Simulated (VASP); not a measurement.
# Na2MoO4 (Fd-3m) in VASP: single point with PBEsol

Aim: the single point of Na2MoO4 with PBEsol.

Program: VASP 6.6.1. These are calculated values, not measurements. Logs are shortened: lines on timing, memory, paths and dates and some standing lists are left out, and cuts for length are marked.

### 1 The cell of the first run

Symmetry: Fd-3m, No. 227, cubic system. Conventional cell: a = 9.109 Å, b = 9.109 Å, c = 9.109 Å, α = 90.00°, β = 90.00°, γ = 90.00°. Na (site symmetry -3m) has 6 O at 2.40 Å and 6 Na at 3.22 Å within 3.3 Å. Mo (site symmetry -43m) has 4 O at 1.77 Å within 2.4 Å. O (site symmetry 3m) has 1 Mo at 1.77 Å and 3 Na at 2.40 Å within 2.4 Å.

### 2 Single point, PBEsol

INCAR

```
PREC = Accurate ; ENCUT = 520
EDIFF = 1E-6 ; ISMEAR = -1
SIGMA = 0.1 ; LREAL = F
LASPH = T ; NELM = 100
ALGO = Normal ; ISIF = 2
LWAVE = F ; LCHARG = T
GGA = PS ; LELF = T
LVHAR = T ; NBANDS = 65
```

KPOINTS

```
Automatic mesh
0
Gamma
  3 3 3
```

POSCAR

```
Na2MoO4
1.0
    0.0000000000      4.5544400000      4.5544400000
    4.5544400000      0.0000000000      4.5544400000
    4.5544400000      4.5544400000      0.0000000000
Na Mo O
4 2 8
Direct
    0.6250000000      0.6250000000      0.6250000000
    0.1250000000      0.6250000000      0.6250000000
    0.6250000000      0.6250000000      0.1250000000
    0.6250000000      0.1250000000      0.6250000000
    0.0000000000      0.0000000000      0.0000000000
    0.2500000000      0.2500000000      0.2500000000
    0.8877100000      0.8877100000      0.8877100000
    0.9131300000      0.3622900000      0.3622900000
    0.8877100000      0.8877100000      0.3368700000
    0.3622900000      0.9131300000      0.3622900000
    0.3368700000      0.8877100000      0.8877100000
    0.3622900000      0.3622900000      0.3622900000
    0.8877100000      0.3368700000      0.8877100000
    0.3622900000      0.3622900000      0.9131300000
```

Potentials or basis: VASP PAW PBE potentials, release 64 (Na_pv, Mo_sv, O).

Run with:

```bash
cat potpaw_PBE.64/Na_pv/POTCAR potpaw_PBE.64/Mo_sv/POTCAR potpaw_PBE.64/O/POTCAR > POTCAR
mpirun -np 1 vasp_std > vasp.out
```

OUTCAR:

```text
PREC = Accurate
   ENCUT = 520
   EDIFF = 1E-6
   ISMEAR = -1
   LREAL = F
   LASPH = T
   NELM = 100
   ISIF = 2
   GGA = PS

 ion  position               nearest neighbor table
   1  0.625  0.625  0.625-
   2  0.125  0.625  0.625-
   3  0.625  0.625  0.125-
   4  0.625  0.125  0.625-
   5  0.000  0.000  0.000-   9 1.77  11 1.77  13 1.77   7 1.77
   6  0.250  0.250  0.250-   8 1.77  10 1.77  14 1.77  12 1.77
   7  0.888  0.888  0.888-   5 1.77
   8  0.913  0.362  0.362-   6 1.77
   9  0.888  0.888  0.337-   5 1.77
  10  0.362  0.913  0.362-   6 1.77
  11  0.337  0.888  0.888-   5 1.77
  12  0.362  0.362  0.362-   6 1.77
  13  0.888  0.337  0.888-   5 1.77
  14  0.362  0.362  0.913-   6 1.77

  LATTYP: Found a face centered cubic cell.
 ALAT       =     9.1088800000

  Lattice vectors:

 A1 = (   0.0000000000,   4.5544400000,   4.5544400000)
 A2 = (   4.5544400000,   0.0000000000,   4.5544400000)
 A3 = (   4.5544400000,   4.5544400000,   0.0000000000)

Analysis of symmetry for initial positions (statically):
=====================================================================
 Subroutine PRICEL returns:
 Original cell was already a primitive cell.

 Routine SETGRP: Setting up the symmetry group for a
 face centered cubic supercell.

 Subroutine GETGRP returns: Found 48 space group operations
 (whereof 24 operations were pure point group operations)
 out of a pool of 48 trial point group operations.

The static configuration has the point symmetry T_d .
 The point group associated with its full space group is O_h .

Analysis of symmetry for dynamics (positions and initial velocities):
=====================================================================
 Subroutine PRICEL returns:
 Original cell was already a primitive cell.

 Routine SETGRP: Setting up the symmetry group for a
 face centered cubic supercell.

 Subroutine GETGRP returns: Found 48 space group operations
 (whereof 24 operations were pure point group operations)
 out of a pool of 48 trial point group operations.

The dynamic configuration has the point symmetry T_d .
 The point group associated with its full space group is O_h .

 Subroutine INISYM returns: Found 48 space group operations
[... 108 lines left out ...]
   POTIM  = 0.5000    time-step for ionic-motion
   TEBEG  =    0.0;   TEEND  =   0.0 temperature during run
   PSTRESS=    0.0 pullay stress
   NELECT =     104.0000    total number of electrons
   NUPDOWN=      -1.0000    fix difference up-down
   EMIN   =  10.00;   EMAX   =-10.00  energy-range for DOS
   EFERMI =   0.00;   METHOD = LEGACY
   ISMEAR =    -1;   SIGMA  =   0.10  broadening in eV -4-tet -1-fermi 0-gaus
   EFERMI_NEDOS =   21; number of points for ismear=-14 and -15
   IALGO  =     38    algorithm
   IMIX   =      4    mixing-type and parameters
     AMIX     =   0.40;   BMIX     =  1.00
     AMIX_MAG =   1.60;   BMIX_MAG =  1.00
  volume/ion in A,a.u.               =      13.50        91.08
  Fermi-wavevector in a.u.,A,eV,Ry     =   1.341655  2.535361 24.491018  1.800039
  Thomas-Fermi vector in A             =   2.469872
   LORBIT       =      0    0 simple, 1 ext, 2 COOP (PROOUT), +10 PAW based schemes
   GGA     = PS    functional components
   LHFCALC =     F    Hartree Fock is set to
   AEXX    =    0.0000 exact exchange contribution
   IVDW    =     0    specifies the selected vdW correction
   LEPSILON=     F    determine dielectric tensor
   LRPA    =     F    only Hartree local field effects (RPA)
 non-spin polarized calculation
  energy-cutoff  :      520.00
  volume of cell :      188.94
 maximum number of plane-waves:      5118
   NGX = 23   NGY = 23   NGZ = 23

 number of electron     103.9999951 magnetization

 Free energy of the ion-electron system (eV)
  ---------------------------------------------------
  ext. energy  EPLUGINS =         0.00000000
  ---------------------------------------------------
  free energy    TOTEN  =       -99.89565619 eV

  energy without entropy =      -99.89565619  energy(sigma->0) =      -99.89565619

 E-fermi :   2.8555     XC(G=0):  -9.7958

 val. band max:        0.5964437712   @ k =   0.0000   0.0000   0.0000
 cond. band min:       5.0830240834   @ k =   0.3333   0.3333   0.0000
 fundamental gap:      4.4865803123
 Fermi energy:         2.8554925505

 k-point     1 :       0.0000    0.0000    0.0000
  band No.  band energies     occupation
      1     -59.5555      2.00000
      2     -59.5542      2.00000
      3     -33.9377      2.00000
      4     -33.9377      2.00000
      5     -33.9377      2.00000
      6     -33.9301      2.00000
[... 257 lines left out ...]
     63       8.4275      0.00000
     64       9.1362      0.00000
 [bands above 64 left out]

------------------------ aborting loop because EDIFF is reached ----------------------------------------

  FORCE on cell =-STRESS in cart. coord.  units (eV):
  Direction    XX          YY          ZZ          XY          YZ          ZX
  --------------------------------------------------------------------------------------
  -------------------------------------------------------------------------------------
  Total        0.6125453      0.6125453      0.6125453      0.0000000     -0.0000000      0.0000000
  in kB        5.1941426      5.1941426      5.1941426      0.0000000     -0.0000000      0.0000000
  external PRESSURE =       5.1941426 kB  Pullay stress =       0.0000000 kB

 VOLUME and BASIS-vectors are now :
 -----------------------------------------------------------------------------
  energy-cutoff  :      520.00
  volume of cell :      188.94
      direct lattice vectors                 reciprocal lattice vectors
     0.000000000  4.554440000  4.554440000    -0.109782981  0.109782981  0.109782981
     4.554440000  0.000000000  4.554440000     0.109782981 -0.109782981  0.109782981
     4.554440000  4.554440000  0.000000000     0.109782981  0.109782981 -0.109782981

 POSITION                                       TOTAL-FORCE (eV/Angst)
 -----------------------------------------------------------------------------------
      5.69305      5.69305      5.69305        -0.000000      0.000000      0.000000
      5.69305      3.41583      3.41583        -0.000000      0.000000      0.000000
      3.41583      3.41583      5.69305        -0.000000      0.000000      0.000000
      3.41583      5.69305      3.41583         0.000000      0.000000      0.000000
      0.00000      0.00000      0.00000         0.000000      0.000000      0.000000
      2.27722      2.27722      2.27722         0.000000      0.000000      0.000000
      8.08604      8.08604      8.08604        -0.147125     -0.147125     -0.147125
      3.30006      5.80882      5.80882         0.147125     -0.147125     -0.147125
      5.57728      5.57728      8.08604         0.147125      0.147125     -0.147125
      5.80882      3.30006      5.80882        -0.147125      0.147125     -0.147125
      8.08604      5.57728      5.57728        -0.147125      0.147125      0.147125
      3.30006      3.30006      3.30006         0.147125      0.147125      0.147125
      5.57728      8.08604      5.57728         0.147125     -0.147125      0.147125
      5.80882      5.80882      3.30006        -0.147125     -0.147125      0.147125
 -----------------------------------------------------------------------------------
    total drift:                                0.000000      0.000000      0.000000

  FREE ENERGIE OF THE ION-ELECTRON SYSTEM (eV)
  ---------------------------------------------------
  free  energy   TOTEN  =       -99.8956561872 eV

  energy  without entropy=      -99.8956561852  energy(sigma->0) =      -99.89565619
```

OSZICAR:

```text
N       E                     dE             d eps       ncg     rms          rms(c)
DAV:   1     0.147675219123E+04    0.14768E+04   -0.52690E+04   520   0.184E+03
DAV:   2     0.106625723779E+03   -0.13701E+04   -0.13100E+04   552   0.545E+02
DAV:   3    -0.110268262157E+03   -0.21689E+03   -0.21159E+03   601   0.212E+02
DAV:   4    -0.121808348090E+03   -0.11540E+02   -0.11404E+02   614   0.525E+01
DAV:   5    -0.122137547379E+03   -0.32920E+00   -0.32838E+00   632   0.909E+00    0.904E+01
DAV:   6    -0.103045485323E+03    0.19092E+02   -0.10747E+02   662   0.539E+01    0.162E+01
DAV:   7    -0.100761170688E+03    0.22843E+01   -0.29341E+01   584   0.289E+01    0.251E+01
DAV:   8    -0.999160407792E+02    0.84513E+00   -0.27143E+00   542   0.943E+00    0.486E+00
DAV:   9    -0.999019893293E+02    0.14051E-01   -0.21650E-01   672   0.237E+00    0.162E+00
DAV:  10    -0.998981422199E+02    0.38471E-02   -0.55282E-02   559   0.147E+00    0.942E-01
DAV:  11    -0.998957354793E+02    0.24067E-02   -0.79737E-03   559   0.551E-01    0.109E-01
DAV:  12    -0.998956581720E+02    0.77307E-04   -0.13575E-03   672   0.173E-01    0.646E-02
DAV:  13    -0.998956617435E+02   -0.35715E-05   -0.10180E-04   589   0.631E-02    0.678E-02
DAV:  14    -0.998956587251E+02    0.30184E-05   -0.64093E-05   584   0.349E-02    0.306E-02
DAV:  15    -0.998956562953E+02    0.24299E-05   -0.13275E-05   557   0.182E-02    0.326E-03
DAV:  16    -0.998956561872E+02    0.10806E-06   -0.51589E-07   327   0.488E-03
   1 F= -.99895656E+02 E0= -.99895656E+02  d E =-.198847E-08
```

Run time: 1.9 min. Hardware: 1 thread of Intel Xeon 8259CL, shared host; peak memory 0.33 GiB.

Results:

```
Free energy            : -99.8957 eV
Pressure               : 0.5 GPa
Largest force          : 0.255 eV/Å
Band gap on the k mesh : 4.49 eV (least direct gap 4.50 eV)
```

Forces in eV/Å, atoms in the order of the input:
```
Na   0.000  0.000  0.000
Na   0.000  0.000  0.000
Na   0.000  0.000  0.000
Na   0.000  0.000  0.000
Mo   0.000  0.000  0.000
Mo   0.000  0.000  0.000
O   -0.147 -0.147 -0.147
O    0.147 -0.147 -0.147
O    0.147  0.147 -0.147
O   -0.147  0.147 -0.147
O   -0.147  0.147  0.147
O    0.147  0.147  0.147
O    0.147 -0.147  0.147
O   -0.147 -0.147  0.147
```

Caveat: the PAW data sets were made with another functional, which shifts forces and pressure a little; an odd mesh through Γ misses points on the zone boundary, where band edges can lie.
